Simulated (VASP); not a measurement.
# Ba2Zn in VASP: work function with PBE

Aim: the work function of Ba2Zn with PBE.

Everything below comes from runs of VASP 6.6.1. Logs are shortened: lines on timing, memory, paths and dates and some standing lists are left out, and cuts for length are marked.

### Step 1. The cell of the first run

The cell holds a slab with vacuum, 6 atoms: a = 4.151 Å, b = 4.151 Å, c = 26.454 Å, α = 90.00°, β = 90.00°, γ = 90.00°.

### Step 2. Work function, PBE (the (0 0 1) slab of Ba2Zn, cut from the database cell, not relaxed)

File INCAR:

```
ALGO     = Fast           # electronic algorithm
DIPOL    = 0.5 0.5 0.500
EDIFF    = 1E-7           # SCF threshold, eV
ENCUT    = 520            # plane-wave cutoff, eV
GGA      = PE             # functional
IDIPOL   = 3            
ISIF     = 2              # what is computed and relaxed
ISMEAR   = 0              # smearing method
LASPH    = T              # aspherical terms in the spheres
LCHARG   = T              # write CHGCAR
LDIPOL   = T            
LELF     = T              # ELF
LREAL    = F              # projectors in reciprocal space
LVACPOTAV= T            
LVHAR    = T            
LWAVE    = F              # write WAVECAR
NELM     = 60             # most SCF steps
PREC     = Accurate       # precision mode
SIGMA    = 0.05           # smearing width, eV
```

File KPOINTS:

```
k-points
0
Gamma
  7 7 1
```

File POSCAR:

```
Ba2Zn
1.0
    4.1508984700      0.0000000000      0.0000000000
    0.0000000000      4.1508984700      0.0000000000
    0.0000000000      0.0000000000     26.4540177685
Ba Zn
4 2
Direct
    0.0000000000      0.0000000000      0.2835108098
    0.0000000000      0.0000000000      0.4285888249
    0.5000000000      0.5000000000      0.5714111751
    0.5000000000      0.5000000000      0.7164891902
    0.5000000000      0.5000000000      0.3560498173
    0.0000000000      0.0000000000      0.6439501827
```

Potentials or basis: VASP PAW PBE potentials, release 64 (Ba_sv, Zn).

Started as:

```
cat potpaw_PBE.64/Ba_sv/POTCAR potpaw_PBE.64/Zn/POTCAR > POTCAR
mpirun -np 1 vasp_std > vasp.out
```

OUTCAR:

```text
EDIFF = 1E-7
   ENCUT = 520
   GGA = PE
   ISIF = 2
   ISMEAR = 0
   LASPH = T
   LREAL = F
   NELM = 60
   PREC = Accurate

 ion  position               nearest neighbor table
   1  0.000  0.000  0.284-   5 3.51   5 3.51   5 3.51   5 3.51   2 3.84
   2  0.000  0.000  0.429-   5 3.51   5 3.51   5 3.51   5 3.51   1 3.84
   3  0.500  0.500  0.571-   6 3.51   6 3.51   6 3.51   6 3.51   4 3.84
   4  0.500  0.500  0.716-   6 3.51   6 3.51   6 3.51   6 3.51   3 3.84
   5  0.500  0.500  0.356-   1 3.51   1 3.51   1 3.51   1 3.51   2 3.51   2 3.51   2 3.51   2 3.51

   6  0.000  0.000  0.644-   4 3.51   4 3.51   4 3.51   4 3.51   3 3.51   3 3.51   3 3.51   3 3.51

  LATTYP: Found a simple tetragonal cell.
 ALAT       =     4.1508984700
 C/A-ratio  =     6.3730823482

  Lattice vectors:

 A1 = (   4.1508984700,   0.0000000000,   0.0000000000)
 A2 = (   0.0000000000,   4.1508984700,   0.0000000000)
 A3 = (   0.0000000000,   0.0000000000,  26.4540177685)

Analysis of symmetry for initial positions (statically):
=====================================================================
 Subroutine PRICEL returns:
 Original cell was already a primitive cell.

 Routine SETGRP: Setting up the symmetry group for a
 simple tetragonal supercell.

 Subroutine GETGRP returns: Found 16 space group operations
 (whereof  8 operations were pure point group operations)
 out of a pool of 16 trial point group operations.

The static configuration has the point symmetry C_4v.
 The point group associated with its full space group is D_4h.

Analysis of symmetry for dynamics (positions and initial velocities):
=====================================================================
 Subroutine PRICEL returns:
 Original cell was already a primitive cell.

 Routine SETGRP: Setting up the symmetry group for a
 simple tetragonal supercell.

 Subroutine GETGRP returns: Found 16 space group operations
 (whereof  8 operations were pure point group operations)
 out of a pool of 16 trial point group operations.

The dynamic configuration has the point symmetry C_4v.
 The point group associated with its full space group is D_4h.

 Subroutine INISYM returns: Found 16 space group operations
 (whereof  8 operations are pure point group operations),
 and found     1 'primitive' translations

----------------------------------------------------------------------------------------

                                     Primitive cell

  volume of cell :     455.8016

  direct lattice vectors                    reciprocal lattice vectors
     4.150898470  0.000000000  0.000000000     0.240911698  0.000000000  0.000000000
     0.000000000  4.150898470  0.000000000     0.000000000  0.240911698  0.000000000
     0.000000000  0.000000000 26.454017769     0.000000000  0.000000000  0.037801441

  length of vectors
     4.150898470  4.150898470 26.454017769     0.240911698  0.240911698  0.037801441

  position of ions in fractional coordinates (direct lattice)
     0.000000000  0.000000000  0.283510810
     0.000000000  0.000000000  0.428588825
     0.500000000  0.500000000  0.571411175
     0.500000000  0.500000000  0.716489190
     0.500000000  0.500000000  0.356049817
     0.000000000  0.000000000  0.643950183

  ion indices of the primitive-cell ions
   primitive index   ion index
                 1           1
                 2           2
                 3           3
                 4           4
                 5           5
                 6           6

----------------------------------------------------------------------------------------

 KPOINTS: k-points

Automatic generation of k-mesh.
 Grid dimensions read from file:
 generate k-points for:    7    7    1

 Generating k-lattice:

  Cartesian coordinates                     Fractional coordinates (reciprocal lattice)
     0.034415957  0.000000000  0.000000000     0.142857143  0.000000000  0.000000000
     0.000000000  0.034415957  0.000000000     0.000000000  0.142857143  0.000000000
     0.000000000  0.000000000  0.037801441     0.000000000  0.000000000  1.000000000

  Length of vectors
     0.034415957  0.034415957  0.037801441

  Shift w.r.t. Gamma in fractional coordinates (k-lattice)
     0.000000000  0.000000000  0.000000000

 Subroutine IBZKPT returns following result:
 ===========================================

 Found     10 irreducible k-points:

 Following reciprocal coordinates:
            Coordinates               Weight
  0.000000  0.000000  0.000000      1.000000
  0.142857  0.000000  0.000000      4.000000
  0.285714  0.000000  0.000000      4.000000
  0.428571  0.000000  0.000000      4.000000
  0.142857  0.142857  0.000000      4.000000
  0.285714  0.142857  0.000000      8.000000
  0.428571  0.142857  0.000000      8.000000
  0.285714  0.285714  0.000000      4.000000
  0.428571  0.285714  0.000000      8.000000
  0.428571  0.428571  0.000000      4.000000
   k-points           NKPTS =     10   k-points in BZ     NKDIM =     10   number of bands    NBANDS=     38
   number of dos      NEDOS =    301   number of ions     NIONS =      6
   total plane-waves  NPLWV = 204800
   dimension x,y,z NGX =    32 NGY =   32 NGZ =  200
   dimension x,y,z NGXF=    64 NGYF=   64 NGZF=  400
   ions per type =               4   2
   NGX,Y,Z   is equivalent  to a cutoff of  12.82, 12.82, 12.57 a.u.
   NGXF,Y,Z  is equivalent  to a cutoff of  25.63, 25.63, 25.14 a.u.
 SYSTEM =  unknown system
   PREC   = accura    normal or accurate (medium, high low for compatibility)
   ISTART =      0    job   : 0-new  1-cont  2-samecut
   ICHARG =      2    charge: 1-file 2-atom 10-const
   ISPIN  =      1    spin polarized calculation?
   LNONCOLLINEAR =      F non collinear calculations
   LSORBIT =      F    spin-orbit coupling
   LASPH  =      T    aspherical Exc in radial PAW
   ENCUT  =  520.0 eV  38.22 Ry    6.18 a.u.   7.72  7.72 49.19*2*pi/ulx,y,z
   NELM   =     60;   NELMIN=  2; NELMDL= -5     # of ELM steps
   EDIFF  = 0.1E-06   stopping-criterion for ELM
   LREAL  =      F    real-space projection
   EDIFFG = 0.1E-05   stopping-criterion for IOM
   NSW    =      0    number of steps for IOM
   IBRION =     -1    ionic relax: 0-MD 1-quasi-New 2-CG
   NFREE  =      0    steps in history (QN), initial steepest desc. (CG)
   ISIF   =      2    stress and relaxation
   ISYM   =      2    0-nonsym 1-usesym 2-fastsym
   POTIM  = 0.5000    time-step for ionic-motion
   TEBEG  =    0.0;   TEEND  =   0.0 temperature during run
   PSTRESS=    0.0 pullay stress
   NELECT =      64.0000    total number of electrons
   NUPDOWN=      -1.0000    fix difference up-down
   EMIN   =  10.00;   EMAX   =-10.00  energy-range for DOS
   EFERMI =   0.00;   METHOD = LEGACY
   ISMEAR =     0;   SIGMA  =   0.05  broadening in eV -4-tet -1-fermi 0-gaus
   EFERMI_NEDOS =   21; number of points for ismear=-14 and -15
   IALGO  =     68    algorithm
   IMIX   =      4    mixing-type and parameters
     AMIX     =   0.40;   BMIX     =  1.00
     AMIX_MAG =   1.60;   BMIX_MAG =  1.00
  volume/ion in A,a.u.               =      75.97       512.65
  Fermi-wavevector in a.u.,A,eV,Ry     =   0.850895  1.607959  9.850932  0.724023
  Thomas-Fermi vector in A             =   1.966944
   LORBIT       =      0    0 simple, 1 ext, 2 COOP (PROOUT), +10 PAW based schemes
   GGA     = PE    functional components
   LHFCALC =     F    Hartree Fock is set to
   AEXX    =    0.0000 exact exchange contribution
   IVDW    =     0    specifies the selected vdW correction
   LEPSILON=     F    determine dielectric tensor
   LRPA    =     F    only Hartree local field effects (RPA)
 non-spin polarized calculation
 RMM-DIIS sequential band-by-band and
 Gauss-broadening in eV      SIGMA  =   0.05
  energy-cutoff  :      520.00
  volume of cell :      455.80
 maximum number of plane-waves:     12306
 NGX is ok and might be reduce to    32
   NGX = 15   NGY = 15   NGZ = 99

 dipolmoment           0.000000      0.000000     -0.000000 electrons x Angstroem

 number of electron      63.9999959 magnetization

 dipolmoment           0.000000      0.000000      0.000000 electrons x Angstroem

 Free energy of the ion-electron system (eV)
  ---------------------------------------------------
  ext. energy  EPLUGINS =         0.00000000
  ---------------------------------------------------
  free energy    TOTEN  =       -10.12501534 eV

  energy without entropy =      -10.11455576  energy(sigma->0) =      -10.11978555

 E-fermi :   0.0984     XC(G=0):  -5.2480

 val. band max:        0.0964574330   @ k =   0.4286   0.1429   0.0000
 cond. band min:       0.1211913161   @ k =   0.2857   0.2857   0.0000
 fundamental gap:      0.0247338831
 Fermi energy:         0.0984453682

 k-point     1 :       0.0000    0.0000    0.0000
  band No.  band energies     occupation
      1     -28.7613      2.00000
      2     -28.7613      2.00000
      3     -28.4653      2.00000
      4     -28.4543      2.00000
      5     -14.2180      2.00000
      6     -14.1908      2.00000
[... 30 lines left out ...]
     37       1.1670      0.00000
     38       1.9522      0.00000

 k-point     2 :       0.1429    0.0000    0.0000
  band No.  band energies     occupation
      1     -28.7550      2.00000
      2     -28.7550      2.00000
      3     -28.4585      2.00000
      4     -28.4485      2.00000
      5     -14.2019      2.00000
      6     -14.1781      2.00000
[... 30 lines left out ...]
     37       1.1474      0.00000
     38       1.3134      0.00000

 k-point     3 :       0.2857    0.0000    0.0000
  band No.  band energies     occupation
      1     -28.7408      2.00000
      2     -28.7407      2.00000
      3     -28.4426      2.00000
      4     -28.4357      2.00000
      5     -14.1649      2.00000
      6     -14.1507      2.00000
[... 30 lines left out ...]
     37       1.3173      0.00000
[... 207 lines left out ...]
 k-point     9 :       0.4286    0.2857    0.0000
  band No.  band energies     occupation
      1     -28.7094      2.00000
      2     -28.7094      2.00000
      3     -28.4082      2.00000
      4     -28.4067      2.00000
      5     -14.1253      2.00000
      6     -14.1245      2.00000
[... 30 lines left out ...]
     37       1.3554      0.00000
     38       1.5754      0.00000

 k-point    10 :       0.4286    0.4286    0.0000
  band No.  band energies     occupation
      1     -28.6982      2.00000
      2     -28.6982      2.00000
      3     -28.3965      2.00000
      4     -28.3959      2.00000
      5     -14.1000      2.00000
      6     -14.0997      2.00000
[... 30 lines left out ...]
     37       1.5062      0.00000
     38       1.5459      0.00000

------------------------ aborting loop because EDIFF is reached ----------------------------------------

  FORCE on cell =-STRESS in cart. coord.  units (eV):
  Direction    XX          YY          ZZ          XY          YZ          ZX
  --------------------------------------------------------------------------------------
  -------------------------------------------------------------------------------------
  Total       -0.1053700     -0.1053700      0.0302279      0.0000000      0.0000000      0.0000000
  in kB       -0.3703837     -0.3703837      0.1062533      0.0000000      0.0000000      0.0000000
  external PRESSURE =      -0.2115047 kB  Pullay stress =       0.0000000 kB

 VOLUME and BASIS-vectors are now :
 -----------------------------------------------------------------------------
  energy-cutoff  :      520.00
  volume of cell :      455.80
      direct lattice vectors                 reciprocal lattice vectors
     4.150898470  0.000000000  0.000000000     0.240911698  0.000000000  0.000000000
     0.000000000  4.150898470  0.000000000     0.000000000  0.240911698  0.000000000
     0.000000000  0.000000000 26.454017769     0.000000000  0.000000000  0.037801441

 POSITION                                       TOTAL-FORCE (eV/Angst)
 -----------------------------------------------------------------------------------
      0.00000      0.00000      7.50000         0.000000     -0.000000      0.025293
      0.00000      0.00000     11.33790         0.000000      0.000000      0.048976
      2.07545      2.07545     15.11612        -0.000000     -0.000000     -0.048976
      2.07545      2.07545     18.95402        -0.000000      0.000000     -0.025293
      2.07545      2.07545      9.41895        -0.000000     -0.000000     -0.069424
      0.00000      0.00000     17.03507         0.000000     -0.000000      0.069424
 -----------------------------------------------------------------------------------
    total drift:                                0.000000     -0.000000      0.000000

  FREE ENERGIE OF THE ION-ELECTRON SYSTEM (eV)
  ---------------------------------------------------
  free  energy   TOTEN  =       -10.1250153440 eV

  energy  without entropy=      -10.1145557566  energy(sigma->0) =      -10.11978555

 vacuum level on the upper side and lower side of the slab         2.614         2.614
```

Wall time 4.5 min (1 thread of Intel Xeon Platinum 8559C (Emerald Rapids), shared host); peak memory 0.55 GiB.

Results:

- Free energy: -10.1250 eV
- Largest force: 0.069 eV/Å
- Band gap on the k mesh: none (metal or under the smearing width)
- Work function of the upper face: 2.52 eV
- Work function of the lower face: 2.52 eV

Forces on the atoms (eV/Å):
```
Ba   0.000  0.000  0.025
Ba   0.000  0.000  0.049
Ba   0.000  0.000 -0.049
Ba   0.000  0.000 -0.025
Zn   0.000  0.000 -0.069
Zn   0.000  0.000  0.069
```

Spin-orbit coupling is left out, which matters for the levels of Ba.
